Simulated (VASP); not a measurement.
# LaNi2As2: structure and properties in VASP, part 8 of 15

Aim: relax LaNi2As2 with PBEsol + U, compute its properties on that cell and hold them against experiment. The start is a computed cell from the Materials Project.

VASP 6.6.1, plane waves and PAW; the level of theory is named at each step.

Still holding for the runs below: This run allows spin, but its moments start at zero, where symmetry between the spins tends to hold them, which is where the search above led. Its electron count is odd, so without a moment it is a metal by construction. A U on the itinerant d states of such a compound is hard to justify; it moves the bands at the Fermi level.

So far. Step 8 (Full relaxation (PBEsol + U)): It ends with a largest force of 0.007 eV/Å and a pressure of -0.01 GPa. Step 9 (Second relaxation): It ends with a largest force of 0.002 eV/Å and a pressure of 0.02 GPa. The volume moved by only 0.08 %, so the volume is settled.

### Step 10. Density, ELF and potential (PBEsol + U)

Level of this step: PBEsol, DFT+U (Ni d 4 eV), zero-moment start; plane waves and PAW (La, Ni, As) (VASP).

A single point on the relaxed cell gives a clean self-consistent state, with density, ELF and potential written out.

The input, INCAR:

```
SYSTEM = LaNi2As2
PREC = Accurate
ENCUT = 400
EDIFF = 1E-06
NELM = 150
ISMEAR = 1
SIGMA = 0.2
LREAL = .FALSE.
ALGO = Normal
GGA = PS
NBANDS = 29
ISPIN = 2
MAGMOM = 0 -0 -0 0 0
LDAU = .TRUE.
LDAUTYPE = 2
LDAUL = -1 2 -1
LDAUU = 0 4 0
LDAUJ = 0 0 0
LDAUPRINT = 1
LASPH = .TRUE.
LMAXMIX = 6
AMIX = 0.2
BMIX = 1E-04
AMIX_MAG = 0.8
BMIX_MAG = 1E-04
LORBIT = 11
LWAVE = .FALSE.
LCHARG = .TRUE.
ISIF = 2
LELF = .TRUE.
LVHAR = .TRUE.
```

The input, POSCAR:

```
LaNi2As2
1.0
   -2.0421749731      2.0421749731      4.8893766889
    2.0421749731     -2.0421749731      4.8893766889
    2.0421749731      2.0421749731     -4.8893766889
La Ni As
1 2 2
Direct
    0.0000000000      0.0000000000      0.0000000000
    0.2500000000      0.7500000000      0.5000000000
    0.7500000000      0.2500000000      0.5000000000
    0.6364133079      0.6364133079      0.0000000000
    0.3635866921      0.3635866921      0.0000000000
```

The input, KPOINTS:

```
Automatic mesh
0
Gamma
8 8 8
0 0 0
```

The projector-augmented-wave data sets are La, Ni and As (PBE family, release 64).

Started as:

```bash
$ mpirun -np 8 vasp_std
```

The log of the run:

```text
[banner, memory and clock lines left out]
running    8 mpi-ranks, on    1 nodes
 distrk:  each k-point on    8 cores,    1 groups
 distr:  one band on    1 cores,    8 groups

 POSCAR found type information on POSCAR LaNiAs
 POSCAR found :  3 types and       5 ions
 [... a notice as in an earlier step ...]

 [... a notice as in an earlier step ...]

 LDA part: xc-table for (Slater+PW92), standard interpolation
|                                                                             |
|           W    W    AA    RRRRR   N    N  II  N    N   GGGG   !!!           |
|           W    W   A  A   R    R  NN   N  II  NN   N  G    G  !!!           |
|           W    W  A    A  R    R  N N  N  II  N N  N  G       !!!           |
|           W WW W  AAAAAA  RRRRR   N  N N  II  N  N N  G  GGG   !            |
|           WW  WW  A    A  R   R   N   NN  II  N   NN  G    G                |
|           W    W  A    A  R    R  N    N  II  N    N   GGGG   !!!           |
|                                                                             |
|     The number of bands has been changed from the values supplied in        |
|     The orbitals not found in the WAVECAR file will be initialized with     |
|     random numbers, which is usually adequate. For correlated               |
|     calculations, however, you should redo the groundstate calculation.     |
|     I found NBANDS = 29. Now, NBANDS = 32.                                  |
|                                                                             |

 POSCAR, INCAR and KPOINTS ok, starting setup
 FFT: planning ... GRIDC
 FFT: planning ... GRID_SOFT
 FFT: planning ... GRID
 WAVECAR not read
 entering main loop
       N       E                     dE             d eps       ncg     rms          rms(c)
DAV:   1     0.273916085450E+03    0.27392E+03   -0.13421E+04  8136   0.145E+03
DAV:   2     0.634541256314E+01   -0.26757E+03   -0.24271E+03  7720   0.273E+02
DAV:   3    -0.266344203450E+02   -0.32980E+02   -0.31030E+02  8936   0.116E+02
DAV:   4    -0.288212743246E+02   -0.21869E+01   -0.21699E+01 12800   0.276E+01
DAV:   5    -0.289053458480E+02   -0.84072E-01   -0.83972E-01 10800   0.507E+00    0.145E+01
DAV:   6    -0.283427847910E+02    0.56256E+00   -0.14060E+01 12136   0.457E+01    0.917E+00
DAV:   7    -0.276515341142E+02    0.69125E+00   -0.27928E+00 11192   0.230E+01    0.613E+00
DAV:   8    -0.277377731294E+02   -0.86239E-01   -0.17390E+00 13528   0.103E+01    0.382E+00
DAV:   9    -0.275873038667E+02    0.15047E+00   -0.52459E-01 12128   0.885E+00    0.113E+00
DAV:  10    -0.275734968348E+02    0.13807E-01   -0.77230E-02 12024   0.161E+00    0.628E-01
DAV:  11    -0.275740693677E+02   -0.57253E-03   -0.16691E-02 12912   0.760E-01    0.273E-01
DAV:  12    -0.275742907854E+02   -0.22142E-03   -0.20157E-03 12864   0.282E-01    0.194E-01
DAV:  13    -0.275747963835E+02   -0.50560E-03   -0.18168E-03 13056   0.274E-01    0.835E-02
DAV:  14    -0.275747348078E+02    0.61576E-04   -0.70301E-04 13632   0.208E-01    0.428E-02
DAV:  15    -0.275748082421E+02   -0.73434E-04   -0.42820E-04 12448   0.111E-01    0.324E-02
DAV:  16    -0.275748125457E+02   -0.43037E-05   -0.65375E-05 12360   0.461E-02    0.206E-02
DAV:  17    -0.275748158900E+02   -0.33442E-05   -0.44947E-05 12608   0.331E-02    0.154E-02
DAV:  18    -0.275748129272E+02    0.29628E-05   -0.13419E-05 12552   0.274E-02    0.855E-03
DAV:  19    -0.275748130250E+02   -0.97859E-07   -0.30645E-06 10776   0.142E-02
   1 F= -.27574813E+02 E0= -.27575842E+02  d E =0.308773E-02  mag=     0.0000
```

Elapsed: 97 s, on 8 MPI ranks of Intel Xeon Platinum 8259CL at 2.50GHz (Skylake/Cascade Lake), shared host; peak memory 1.5 GiB; 11 min of CPU time.

Parts of OUTCAR (step 10):

```text
   k-points           NKPTS =     59   k-points in BZ     NKDIM =     59   number of bands    NBANDS=     32

   NELECT =      41.0000    total number of electrons

atom =   2  type =  2  l = 2

 onsite density matrix

spin component  1

  0.9232 -0.0000 -0.0000 -0.0000  0.0000
 -0.0000  0.8639  0.0000  0.0000 -0.0000
 -0.0000  0.0000  0.8785  0.0000  0.0000
 -0.0000  0.0000  0.0000  0.8639  0.0000
  0.0000 -0.0000  0.0000  0.0000  0.8479

spin component  2

 occupancies and eigenvectors

  o =  0.8479  v =  0.0000 -0.0000  0.0000  0.0000 -1.0000  0.0000  0.0000  0.0000  0.0000  0.0000      0.0000  0.0000  0.0000  0.0000  0.0000  0.0000  0.0000  0.0000  0.0000  0.0000
  o =  0.8479  v =  0.0000  0.0000  0.0000  0.0000  0.0000  0.0000  0.0000  0.0000 -0.0000 -1.0000      0.0000  0.0000  0.0000  0.0000  0.0000  0.0000  0.0000  0.0000  0.0000  0.0000
  o =  0.8639  v =  0.0000  0.1438 -0.0000  0.9896  0.0000  0.0000  0.0000  0.0000  0.0000  0.0000      0.0000  0.0000  0.0000  0.0000  0.0000  0.0000  0.0000  0.0000  0.0000  0.0000
  o =  0.8639  v =  0.0000  0.9896 -0.0000 -0.1438 -0.0000  0.0000  0.0000  0.0000  0.0000  0.0000      0.0000  0.0000  0.0000  0.0000  0.0000  0.0000  0.0000  0.0000  0.0000  0.0000
  o =  0.8639  v =  0.0000  0.0000  0.0000  0.0000  0.0000  0.0000 -0.2408 -0.0000  0.9706 -0.0000      0.0000  0.0000  0.0000  0.0000  0.0000  0.0000  0.0000  0.0000  0.0000  0.0000
  o =  0.8639  v =  0.0000  0.0000  0.0000  0.0000  0.0000  0.0000  0.9706 -0.0000  0.2408  0.0000      0.0000  0.0000  0.0000  0.0000  0.0000  0.0000  0.0000  0.0000  0.0000  0.0000
  o =  0.8785  v =  0.0000  0.0000  0.0000  0.0000  0.0000  0.0000  0.0000  1.0000  0.0000  0.0000      0.0000  0.0000  0.0000  0.0000  0.0000  0.0000  0.0000  0.0000  0.0000  0.0000
  o =  0.8785  v =  0.0000  0.0000  1.0000  0.0000  0.0000  0.0000  0.0000  0.0000  0.0000  0.0000      0.0000  0.0000  0.0000  0.0000  0.0000  0.0000  0.0000  0.0000  0.0000  0.0000
  o =  0.9232  v =  0.0000  0.0000  0.0000  0.0000  0.0000  1.0000  0.0000  0.0000  0.0000  0.0000      0.0000  0.0000  0.0000  0.0000  0.0000  0.0000  0.0000  0.0000  0.0000  0.0000
  o =  0.9232  v =  1.0000  0.0000  0.0000  0.0000  0.0000  0.0000  0.0000  0.0000  0.0000  0.0000      0.0000  0.0000  0.0000  0.0000  0.0000  0.0000  0.0000  0.0000  0.0000  0.0000

atom =   3  type =  2  l = 2

 onsite density matrix

spin component  1

  0.9232  0.0000 -0.0000 -0.0000  0.0000
  0.0000  0.8639  0.0000  0.0000 -0.0000
 -0.0000  0.0000  0.8785  0.0000  0.0000
 -0.0000  0.0000  0.0000  0.8639 -0.0000
  0.0000 -0.0000  0.0000 -0.0000  0.8479

spin component  2

 occupancies and eigenvectors

  o =  0.8479  v =  0.0000 -0.0000  0.0000 -0.0000  1.0000  0.0000  0.0000  0.0000  0.0000  0.0000      0.0000  0.0000  0.0000  0.0000  0.0000  0.0000  0.0000  0.0000  0.0000  0.0000
  o =  0.8479  v =  0.0000  0.0000  0.0000  0.0000  0.0000  0.0000  0.0000 -0.0000  0.0000  1.0000      0.0000  0.0000  0.0000  0.0000  0.0000  0.0000  0.0000  0.0000  0.0000  0.0000
  o =  0.8639  v =  0.0000  0.1965  0.0000 -0.9805 -0.0000  0.0000  0.0000  0.0000  0.0000  0.0000      0.0000  0.0000  0.0000  0.0000  0.0000  0.0000  0.0000  0.0000  0.0000  0.0000
  o =  0.8639  v =  0.0000 -0.9805 -0.0000 -0.1965 -0.0000  0.0000  0.0000  0.0000  0.0000  0.0000      0.0000  0.0000  0.0000  0.0000  0.0000  0.0000  0.0000  0.0000  0.0000  0.0000
  o =  0.8639  v =  0.0000  0.0000  0.0000  0.0000  0.0000  0.0000  0.5077  0.0000  0.8616 -0.0000      0.0000  0.0000  0.0000  0.0000  0.0000  0.0000  0.0000  0.0000  0.0000  0.0000
  o =  0.8639  v =  0.0000  0.0000  0.0000  0.0000  0.0000  0.0000  0.8616 -0.0000 -0.5077  0.0000      0.0000  0.0000  0.0000  0.0000  0.0000  0.0000  0.0000  0.0000  0.0000  0.0000
  o =  0.8785  v =  0.0000  0.0000  0.0000  0.0000  0.0000  0.0000  0.0000 -1.0000  0.0000 -0.0000      0.0000  0.0000  0.0000  0.0000  0.0000  0.0000  0.0000  0.0000  0.0000  0.0000
  o =  0.8785  v =  0.0000  0.0000 -1.0000 -0.0000  0.0000  0.0000  0.0000  0.0000  0.0000  0.0000      0.0000  0.0000  0.0000  0.0000  0.0000  0.0000  0.0000  0.0000  0.0000  0.0000
  o =  0.9232  v =  0.0000  0.0000  0.0000  0.0000  0.0000  1.0000  0.0000  0.0000  0.0000  0.0000      0.0000  0.0000  0.0000  0.0000  0.0000  0.0000  0.0000  0.0000  0.0000  0.0000
  o =  0.9232  v =  1.0000  0.0000  0.0000  0.0000  0.0000  0.0000  0.0000  0.0000  0.0000  0.0000      0.0000  0.0000  0.0000  0.0000  0.0000  0.0000  0.0000  0.0000  0.0000  0.0000

 E-fermi :   9.2310

 spin component 1
 k-point     1 :       0.0000    0.0000    0.0000
  band No.  band energies     occupation
    ...
     16       7.3581      1.00000
     17       7.3581      1.00000
     18       7.4238      1.00000
     19       7.7746      1.00000
     20       8.3574      1.00000
     21       9.7329     -0.00111
     22       9.7329     -0.00111
     23      11.0311     -0.00000
     24      11.7867     -0.00000
     25      11.8967     -0.00000
    ...

 k-point     2 :       0.1250    0.0000   -0.0000
  band No.  band energies     occupation
    ...
     16       7.2559      1.00000
     17       7.3378      1.00000
     18       7.3460      1.00000
     19       7.9612      1.00000
     20       8.3285      1.00000
     21       9.4982     -0.03382
     22       9.8123     -0.00016
     23      11.2574     -0.00000
     24      11.7842     -0.00000
     25      11.8972     -0.00000
    ...

  Total       -0.0010315     -0.0010315     -0.0543008      0.0000000      0.0000000      0.0000000
  in kB       -0.0202612     -0.0202612     -1.0666394      0.0000000      0.0000000      0.0000000
  external PRESSURE =      -0.3690540 kB  Pullay stress =       0.0000000 kB

 POSITION                                       TOTAL-FORCE (eV/Angst)
 -----------------------------------------------------------------------------------
      0.00000      0.00000      0.00000        -0.000000     -0.000000      0.000000
      2.04217      0.00000      2.44469        -0.000000     -0.000000      0.000000
      0.00000      2.04217      2.44469        -0.000000     -0.000000      0.000000
      0.00000      0.00000      6.22333         0.000000      0.000000      0.001538
      0.00000      0.00000      3.55542        -0.000000     -0.000000     -0.001538
 -----------------------------------------------------------------------------------
    total drift:                                0.000000     -0.000000     -0.000000

  FREE ENERGIE OF THE ION-ELECTRON SYSTEM (eV)
  ---------------------------------------------------
  free  energy   TOTEN  =       -27.5748130250 eV

  energy  without entropy=      -27.5779007584  energy(sigma->0) =      -27.57584227

 magnetization (x)
# of ion       s       p       d       f       tot
--------------------------------------------------
    1        0.000  -0.000  -0.000   0.000  -0.000
    2        0.000  -0.000  -0.000   0.000   0.000
    3        0.000  -0.000  -0.000   0.000   0.000
    4        0.000  -0.000   0.000   0.000  -0.000
    5        0.000  -0.000   0.000   0.000  -0.000
--------------------------------------------------
tot          0.000  -0.000  -0.000   0.000  -0.000

[... 4 parts as in an earlier step ...]

[... 13 further parts left out ...]
```

With spin, VASP writes an ELF for each channel.

Numbers from this step:

```yaml
scf_cycles: 19
bands: 32
pressure: -0.03691 GPa
```

Valence electrons inside each PAW sphere by angular momentum. Sphere charges, by row:

```tsv
atom	s (e)	p (e)	d (e)	f (e)	tot (e)
La1	2.027	5.635	0.785	0.153	8.6
Ni2	0.44	0.505	8.719	0	9.663
Ni3	0.44	0.505	8.719	0	9.663
As4	1.204	1.542	0.09	0	2.836
As5	1.204	1.542	0.09	0	2.836
```

Valence density in the ac plane of the conventional cell at fractional y = 0.000, with atoms of La and Ni and As within 0.2 Å of it. It is the smooth field of the valence electrons, not physical close to the nuclei.

Ten steps, logarithmic in the rise over the least value, from '_' (0 e/Å³) to '@' (12 e/Å³), each cell a mean:
```
==++++==--::::::::--==++**++
++++++==--::::::::::--==++++
====----::::------::------==
::::::::----====------::::::
::::::----++####**==----::::
--------==##@@@@%%**==------
====----==##@@@@%%++==--====
--==========++**++========--
__--====--------------====::
--====------::::::----====--
====------::::::::::----====
--------::::::::::::::------
--------::::::::::::--------
======----::::::::------====
::--====--------------====::
..--====----====----======::
==========++####**==========
--------==##@@@@%%**==------
--------==##@@@@%%++--------
::::::----==++**++==--::::::
------::--------------::----
++====----::::::::::----==++
++++++==--::::::::::--++++++
--++++++--::::::::--==++++==
```
Columns run along a (4.1 Å), rows up along c (9.8 Å), edges of the conventional cell, whose origin can differ from the input's. Atoms in or near the plane, at fractional coordinates: La at (0.00, 0.00), Ni at (0.50, 0.25), Ni at (0.50, 0.75), As at (0.00, 0.64), As at (0.00, 0.36).

Electrostatic potential energy in the ac plane of the conventional cell at fractional y = 0.000, with atoms of La and Ni and As within 0.2 Å of it. With pseudopotentials it is smooth inside the atoms' cores, unlike the true potential.

Values in eV, 24 rows by 14 columns, each cell a mean:
```
-92 -87 -57 -23  -7  -1   1   2   0  -3 -12 -36 -74 -90
-61 -48 -27 -11  -3   0   2   2   1  -1  -6 -17 -36 -56
-15 -12  -7  -3   0   1   1   1   1   0  -1  -5  -9 -14
 -2  -1   0   0   0  -3  -6  -7  -4  -1   0   0  -1  -2
  1   1   1   0  -5 -19 -40 -47 -31 -11  -2   1   1   1
 -2  -1  -1  -2 -13 -46 -85 -91 -70 -27  -6  -1  -1  -2
-25 -18  -7  -4 -11 -37 -73 -81 -58 -22  -7  -5 -12 -22
-39 -44 -30  -9  -5 -10 -20 -24 -15  -7  -5 -17 -39 -42
-12 -37 -40 -13  -2   0  -1  -2  -1  -1  -5 -25 -45 -24
-38 -44 -30  -8  -1   2   2   2   2   1  -3 -17 -40 -41
-27 -19  -8  -2   1   2   2   2   2   2   0  -4 -13 -24
 -4  -3  -1   1   2   2   2   2   2   2   1   0  -2  -4
 -9  -6  -2   0   1   2   2   2   2   2   1  -1  -4  -8
-40 -33 -16  -4   0   2   2   2   2   1  -1  -8 -25 -38
-24 -41 -37 -11  -1   1   1   1   1   0  -4 -22 -44 -32
-19 -40 -38 -12  -3  -3  -6  -7  -4  -2  -5 -24 -44 -29
-42 -38 -20  -7  -7 -19 -40 -47 -31 -12  -6 -11 -29 -41
-11  -7  -3  -4 -13 -46 -85 -91 -70 -27  -7  -3  -5  -9
  0   0   1  -1 -10 -37 -73 -81 -58 -22  -5   0   1   0
  0   1   1   0  -2 -10 -20 -24 -15  -6  -1   1   1   0
 -5  -4  -2  -1   0   0  -1  -1  -1   0   0  -1  -3  -5
-29 -22 -13  -6  -1   1   2   2   2   0  -3  -8 -17 -26
-82 -69 -40 -16  -5   0   2   2   1  -2  -9 -25 -54 -77
-92 -91 -65 -26  -8  -2   1   1   0  -4 -14 -42 -82 -92
```
Columns run along a (4.1 Å; values clipped at the 3rd and 97th percentile), rows up along c (9.8 Å), edges of the conventional cell, whose origin can differ from the input's. Atoms in or near the plane, at fractional coordinates: La at (0.00, 0.00), Ni at (0.50, 0.25), Ni at (0.50, 0.75), As at (0.00, 0.64), As at (0.00, 0.36).

ELF of down spins in the ac plane of the conventional cell at fractional y = 0.000, with atoms of La and Ni and As within 0.2 Å of it. It is the smooth field of the valence electrons, not physical close to the nuclei.

Ten even steps from '_' (0.00) to '@' (0.85), each cell a mean:
```
**%%@@%%==........::**@@@@##
@@@@%%++::..::::....--##@@@@
**++--::..::::--::::..::==**
......::::::::::::::::......
::::::::::..____..::::::::::
++++==::::________..::--==++
######==::________..--++####
**%%%%##==::......--++%%%%##
++##@@@@**--::::--==##@@%%**
##%%@@%%##==------++%%@@%%##
%%%%%%**++--::::::==**##%%%%
##**++==--........::--++**##
####**++--::......::==**####
%%%%%%##**==::::--++##%%%%%%
++##@@@@##==------++%%@@%%**
++##@@%%++--::::::--##@@%%**
##%%%%**--..____..::==##%%##
##**++--::________..::==****
==----::::________..::------
......::::::......::::::....
::::....::::::::::::::..::::
%%%%**--..::::--::..::==##%%
@@@@@@##--....::....==%%@@@@
++%%@@@@==........::##@@@@**
```
Columns run along a (4.1 Å), rows up along c (9.8 Å), edges of the conventional cell, whose origin can differ from the input's. Atoms in or near the plane, at fractional coordinates: La at (0.00, 0.00), Ni at (0.50, 0.25), Ni at (0.50, 0.75), As at (0.00, 0.64), As at (0.00, 0.36).

In this run the pressure is -0.04 GPa, small enough to go on; single stress components reach 0.11 GPa.

(Part 8 of 15 ends here.)

[Lines on the potential files, build, host, timing and source positions are cut from VASP's logs without a mark.]

[Logs are printed without paths, hosts, clocks, repeated set-up lines and the standing remarks that a program may print on its own settings, such as how far it seeks lower states.]

[Hosts, paths, dates, database ids (printed as entryN), source tags and the programs' standing remarks are cut or masked in the printed files.]

[A measured line is paired with the nearest computed mode of its activity, which favours agreement.]

[In band tables of VASP the shares of atoms and orbitals are scaled to a sum of 1 inside the atoms' spheres.]
